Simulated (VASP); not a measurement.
# TaBeB (P-6m2) in VASP: single point with r2SCAN

Aim: the single point of TaBeB with r2SCAN.

Everything below comes from runs of VASP 6.6.1. Logs are shortened: lines on timing, memory, paths and dates and some standing lists are left out, and cuts for length are marked.

## Step 1: The cell of the first run

The structure is hexagonal, space group P-6m2 (No. 187). Conventional cell: a = 3.344 Å, b = 3.344 Å, c = 3.199 Å, α = 90.00°, β = 90.00°, γ = 120.00°. Within 3.4 Å of Ta (site symmetry -6m2) lie 6 Be at 2.51 Å and 6 B at 2.51 Å and 8 Ta at 3.20 to 3.34 Å. Within 2.6 Å of Be (site symmetry -6m2) lie 3 B at 1.93 Å and 6 Ta at 2.51 Å. Within 2.6 Å of B (site symmetry -6m2) lie 3 Be at 1.93 Å and 6 Ta at 2.51 Å.

## Step 2: Single point, r2SCAN (biaxial strain in the a-b plane: +3.0 %, then relaxed in part)

The input, POSCAR:

```
TaBeB
1.0
    3.3437980882      0.0000000000      0.0000000000
   -1.6718990441      2.8958140895      0.0000000000
    0.0000000000      0.0000000000      3.1988377414
Ta Be B
1 1 1
Direct
    0.3333333333      0.6666666667      0.0000000000
    0.6666666667      0.3333333333      0.5000000000
    0.0000000000      0.0000000000      0.5000000000
```

The input, INCAR.step1:

```
PREC = Accurate
ENCUT = 620
ISMEAR = 0
SIGMA = 0.1
LREAL = False
LASPH = True
NELM = 120
NBANDS = 16
GGA = PE
ALGO = Normal
EDIFF = 1E-5
LWAVE = True
LCHARG = False
GGA_COMPAT = False
```

The input, INCAR.step2:

```
PREC = Accurate
ENCUT = 620
EDIFF = 1E-6
ISMEAR = 0
SIGMA = 0.1
LREAL = False
LASPH = True
NELM = 120
ALGO = Normal
ISIF = 2
LWAVE = False
LCHARG = False
METAGGA = R2SCAN
LMIXTAU = True
NBANDS = 16
ISTART = 1
GGA_COMPAT = False
```

The input, KPOINTS:

```
Automatic mesh
0
Gamma
  15 15 14
```

Potentials or basis: VASP PAW PBE potentials, release 64 (Ta_sv_GW, Be, B).

Started as:

```console
$ cat potpaw_PBE.64/Ta_sv_GW/POTCAR potpaw_PBE.64/Be/POTCAR potpaw_PBE.64/B/POTCAR > POTCAR
$ cp INCAR.step1 INCAR
$ mpirun -np 1 vasp_std > vasp.out
$ cp INCAR.step2 INCAR
$ mpirun -np 1 vasp_std > vasp.out
```

OUTCAR:

```text
PREC = Accurate
   ENCUT = 620
   EDIFF = 1E-6
   ISMEAR = 0
   LREAL = False
   LASPH = True
   NELM = 120
   ISIF = 2
   METAGGA = R2SCAN
   ISTART = 1

 ion  position               nearest neighbor table
   1  0.333  0.667  0.000-   2 2.51   2 2.51   3 2.51   3 2.51   2 2.51   2 2.51   3 2.51   3 2.51
                             3 2.51   3 2.51   2 2.51   2 2.51
   2  0.667  0.333  0.500-   3 1.93   3 1.93   3 1.93   1 2.51   1 2.51   1 2.51   1 2.51   1 2.51
                             1 2.51
   3  0.000  0.000  0.500-   2 1.93   2 1.93   2 1.93   1 2.51   1 2.51   1 2.51   1 2.51   1 2.51
                             1 2.51

  LATTYP: Found a hexagonal cell.
 ALAT       =     3.3437980882
 C/A-ratio  =     0.9566479964

  Lattice vectors:

 A1 = (   3.3437980882,   0.0000000000,   0.0000000000)
 A2 = (  -1.6718990441,   2.8958140895,   0.0000000000)
 A3 = (   0.0000000000,   0.0000000000,   3.1988377414)

Analysis of symmetry for initial positions (statically):
=====================================================================
 Subroutine PRICEL returns:
 Original cell was already a primitive cell.

 Routine SETGRP: Setting up the symmetry group for a
 hexagonal supercell.

 Subroutine GETGRP returns: Found 12 space group operations
 (whereof 12 operations were pure point group operations)
 out of a pool of 24 trial point group operations.

The static configuration has the point symmetry D_3h.

Analysis of symmetry for dynamics (positions and initial velocities):
=====================================================================
 Subroutine PRICEL returns:
 Original cell was already a primitive cell.

 Routine SETGRP: Setting up the symmetry group for a
 hexagonal supercell.

 Subroutine GETGRP returns: Found 12 space group operations
 (whereof 12 operations were pure point group operations)
 out of a pool of 24 trial point group operations.

The dynamic configuration has the point symmetry D_3h.

 Subroutine INISYM returns: Found 12 space group operations
 (whereof 12 operations are pure point group operations),
 and found     1 'primitive' translations

----------------------------------------------------------------------------------------

                                     Primitive cell

  volume of cell :      30.9744

  direct lattice vectors                    reciprocal lattice vectors
     3.343798088  0.000000000  0.000000000     0.299061120  0.172663018  0.000000000
    -1.671899044  2.895814089  0.000000000     0.000000000  0.345326036  0.000000000
     0.000000000  0.000000000  3.198837741     0.000000000  0.000000000  0.312613543

  length of vectors
     3.343798088  3.343798088  3.198837741     0.345326036  0.345326036  0.312613543

  position of ions in fractional coordinates (direct lattice)
     0.333333333  0.666666667  0.000000000
     0.666666667  0.333333333  0.500000000
     0.000000000  0.000000000  0.500000000

  ion indices of the primitive-cell ions
   primitive index   ion index
                 1           1
                 2           2
                 3           3

----------------------------------------------------------------------------------------

 KPOINTS: Automatic mesh

Automatic generation of k-mesh.
 Grid dimensions read from file:
 generate k-points for:   15   15   14

 Generating k-lattice:

  Cartesian coordinates                     Fractional coordinates (reciprocal lattice)
     0.019937408  0.011510868  0.000000000     0.066666667  0.000000000  0.000000000
     0.000000000  0.023021736  0.000000000     0.000000000  0.066666667  0.000000000
     0.000000000  0.000000000  0.022329539     0.000000000  0.000000000  0.071428571

  Length of vectors
     0.023021736  0.023021736  0.022329539

  Shift w.r.t. Gamma in fractional coordinates (k-lattice)
     0.000000000  0.000000000  0.000000000

 Subroutine IBZKPT returns following result:
 ===========================================

 Found    216 irreducible k-points:

 Following reciprocal coordinates:
            Coordinates               Weight
  0.000000  0.000000  0.000000      1.000000
  0.066667  0.000000  0.000000      6.000000
  0.133333  0.000000  0.000000      6.000000
  0.200000  0.000000  0.000000      6.000000
  0.266667  0.000000  0.000000      6.000000
  0.333333  0.000000  0.000000      6.000000
[... 16 lines left out ...]
  0.333333  0.200000  0.000000     12.000000
  0.400000  0.200000  0.000000      6.000000
 [... further k-points ...]
   k-points           NKPTS =    216   k-points in BZ     NKDIM =    216   number of bands    NBANDS=     16
   number of dos      NEDOS =    301   number of ions     NIONS =      3
   total plane-waves  NPLWV =  21952
   dimension x,y,z NGX =    28 NGY =   28 NGZ =   28
   dimension x,y,z NGXF=    56 NGYF=   56 NGZF=   56
   ions per type =               1   1   1
   NGX,Y,Z   is equivalent  to a cutoff of  13.92, 13.92, 14.55 a.u.
   NGXF,Y,Z  is equivalent  to a cutoff of  27.84, 27.84, 29.10 a.u.
 SYSTEM =  unknown system
   PREC   = accura    normal or accurate (medium, high low for compatibility)
   ISTART =      1    job   : 0-new  1-cont  2-samecut
   ICHARG =      0    charge: 1-file 2-atom 10-const
   ISPIN  =      1    spin polarized calculation?
   LNONCOLLINEAR =      F non collinear calculations
   LSORBIT =      F    spin-orbit coupling
   LASPH  =      T    aspherical Exc in radial PAW
   ENCUT  =  620.0 eV  45.57 Ry    6.75 a.u.   6.79  6.79  6.49*2*pi/ulx,y,z
   NELM   =    120;   NELMIN=  2; NELMDL=  0     # of ELM steps
   EDIFF  = 0.1E-05   stopping-criterion for ELM
   LREAL  =      F    real-space projection
   EDIFFG = 0.1E-04   stopping-criterion for IOM
   NSW    =      0    number of steps for IOM
   IBRION =     -1    ionic relax: 0-MD 1-quasi-New 2-CG
   NFREE  =      0    steps in history (QN), initial steepest desc. (CG)
   ISIF   =      2    stress and relaxation
   ISYM   =      2    0-nonsym 1-usesym 2-fastsym
   POTIM  = 0.5000    time-step for ionic-motion
   TEBEG  =    0.0;   TEEND  =   0.0 temperature during run
   PSTRESS=    0.0 pullay stress
   NELECT =      18.0000    total number of electrons
   NUPDOWN=      -1.0000    fix difference up-down
   EMIN   =  10.00;   EMAX   =-10.00  energy-range for DOS
   EFERMI =   0.00;   METHOD = LEGACY
   ISMEAR =     0;   SIGMA  =   0.10  broadening in eV -4-tet -1-fermi 0-gaus
   EFERMI_NEDOS =   21; number of points for ismear=-14 and -15
   IALGO  =     38    algorithm
   IMIX   =      4    mixing-type and parameters
     AMIX     =   0.40;   BMIX     =  1.00
     AMIX_MAG =   1.60;   BMIX_MAG =  1.00
  volume/ion in A,a.u.               =      10.32        69.68
  Fermi-wavevector in a.u.,A,eV,Ry     =   1.366149  2.581647 25.393406  1.866363
  Thomas-Fermi vector in A             =   2.492315
   LORBIT       =      0    0 simple, 1 ext, 2 COOP (PROOUT), +10 PAW based schemes
   METAGGA = R2SCAN    functional components
   LHFCALC =     F    Hartree Fock is set to
   AEXX    =    0.0000 exact exchange contribution
   IVDW    =     0    specifies the selected vdW correction
   LEPSILON=     F    determine dielectric tensor
   LRPA    =     F    only Hartree local field effects (RPA)
 non-spin polarized calculation
 Gauss-broadening in eV      SIGMA  =   0.10
  energy-cutoff  :      620.00
  volume of cell :       30.97
 maximum number of plane-waves:      1117
 NGX is ok and might be reduce to    28
   NGX = 13   NGY = 13   NGZ = 13

 number of electron      17.9999999 magnetization

 Free energy of the ion-electron system (eV)
  ---------------------------------------------------
  ext. energy  EPLUGINS =         0.00000000
  ---------------------------------------------------
  free energy    TOTEN  =       -64.84736969 eV

  energy without entropy =      -64.84589573  energy(sigma->0) =      -64.84663271

 E-fermi :   9.6737     XC(G=0): -13.5483

 val. band max:        9.6697775605   @ k =   0.0667   0.0667   0.2857
 cond. band min:       9.6879098722   @ k =   0.0667   0.0667   0.3571
 fundamental gap:      0.0181323117
 Fermi energy:         9.6736876396

 k-point     1 :       0.0000    0.0000    0.0000
  band No.  band energies     occupation
      1     -60.3706      2.00000
      2     -26.0109      2.00000
      3     -25.9712      2.00000
      4     -25.9712      2.00000
      5      -2.6900      2.00000
      6       6.7684      2.00000
[... 8 lines left out ...]
     15      16.9952      0.00000
     16      16.9952      0.00000

 k-point     2 :       0.0667    0.0000    0.0000
  band No.  band energies     occupation
      1     -60.3700      2.00000
      2     -26.0090      2.00000
      3     -25.9844      2.00000
      4     -25.9744      2.00000
      5      -2.6028      2.00000
      6       6.5815      2.00000
[... 8 lines left out ...]
     15      17.4423      0.00000
     16      17.4764      0.00000

 k-point     3 :       0.1333    0.0000    0.0000
  band No.  band energies     occupation
      1     -60.3682      2.00000
      2     -26.0217      2.00000
      3     -26.0039      2.00000
      4     -25.9833      2.00000
      5      -2.3467      2.00000
      6       6.0867      2.00000
[... 8 lines left out ...]
     15      18.2526      0.00000
     16      18.5349      0.00000

 k-point     4 :       0.2000    0.0000    0.0000
  band No.  band energies     occupation
      1     -60.3657      2.00000
      2     -26.0762      2.00000
      3     -25.9965      2.00000
      4     -25.9963      2.00000
      5      -1.9376      2.00000
      6       5.4150      2.00000
[... 8 lines left out ...]
     15      19.1098      0.00000
     16      19.2792      0.00000
[... 324 lines left out ...]
 k-point    22 :       0.2667    0.2000    0.0000
  band No.  band energies     occupation
      1     -60.3572      2.00000
      2     -26.2116      2.00000
      3     -26.0829      2.00000
      4     -25.9710      2.00000
      5       0.0346      2.00000
      6       3.5735      2.00000
[... 8 lines left out ...]
     15      19.5405      0.00000
     16      20.9502      0.00000

 k-point    23 :       0.3333    0.2000    0.0000
  band No.  band energies     occupation
      1     -60.3558      2.00000
      2     -26.2290      2.00000
      3     -26.1019      2.00000
      4     -25.9668      2.00000
      5       0.6593      2.00000
      6       3.0108      2.00000
[... 8 lines left out ...]
     15      20.4091      0.00000
     16      20.5149      0.00000

 k-point    24 :       0.4000    0.2000    0.0000
  band No.  band energies     occupation
      1     -60.3554      2.00000
      2     -26.2348      2.00000
      3     -26.1089      2.00000
      4     -25.9654      2.00000
      5       0.9846      2.00000
      6       2.7022      2.00000
[... 8 lines left out ...]
     15      20.1756      0.00000
     16      20.8830      0.00000

 [... further k-points ...]

------------------------ aborting loop because EDIFF is reached ----------------------------------------

  FORCE on cell =-STRESS in cart. coord.  units (eV):
  Direction    XX          YY          ZZ          XY          YZ          ZX
  --------------------------------------------------------------------------------------
  -------------------------------------------------------------------------------------
  Total       -2.9975868     -2.9975868     -0.0488891      0.0000000     -0.0000000     -0.0000000
  in kB     -155.0527295   -155.0527295     -2.5288308      0.0000000     -0.0000000     -0.0000000
  external PRESSURE =    -104.2114299 kB  Pullay stress =       0.0000000 kB

 VOLUME and BASIS-vectors are now :
 -----------------------------------------------------------------------------
  energy-cutoff  :      620.00
  volume of cell :       30.97
      direct lattice vectors                 reciprocal lattice vectors
     3.343798088  0.000000000  0.000000000     0.299061120  0.172663018  0.000000000
    -1.671899044  2.895814089  0.000000000     0.000000000  0.345326036  0.000000000
     0.000000000  0.000000000  3.198837741     0.000000000  0.000000000  0.312613543

 POSITION                                       TOTAL-FORCE (eV/Angst)
 -----------------------------------------------------------------------------------
     -0.00000      1.93054      0.00000        -0.000000      0.000000      0.000000
      1.67190      0.96527      1.59942         0.000000     -0.000000      0.000000
      0.00000      0.00000      1.59942         0.000000      0.000000      0.000000
 -----------------------------------------------------------------------------------
    total drift:                                0.000001     -0.000000     -0.000000

  FREE ENERGIE OF THE ION-ELECTRON SYSTEM (eV)
  ---------------------------------------------------
  free  energy   TOTEN  =       -64.8473696896 eV

  energy  without entropy=      -64.8458957291  energy(sigma->0) =      -64.84663271
```

It took 6 min on 1 thread of Intel Xeon Platinum 8488C (Sapphire Rapids), shared host; peak memory 0.31 GiB.

What came out:

* Free energy: -64.8474 eV
* Pressure: -10.4 GPa
* Band gap on the k mesh: zero (bands 9 and 10 overlap by 1.04 eV)

Caveat: the cell differs from its parent crystal (biaxial strain in the a-b plane: +3.0 %, then relaxed in part); the stress differs along the axes, from -16 to -0 GPa; the PAW data sets were made with another functional, which shifts forces and pressure a little; spin-orbit coupling is left out, which moves the levels of the heavy elements.
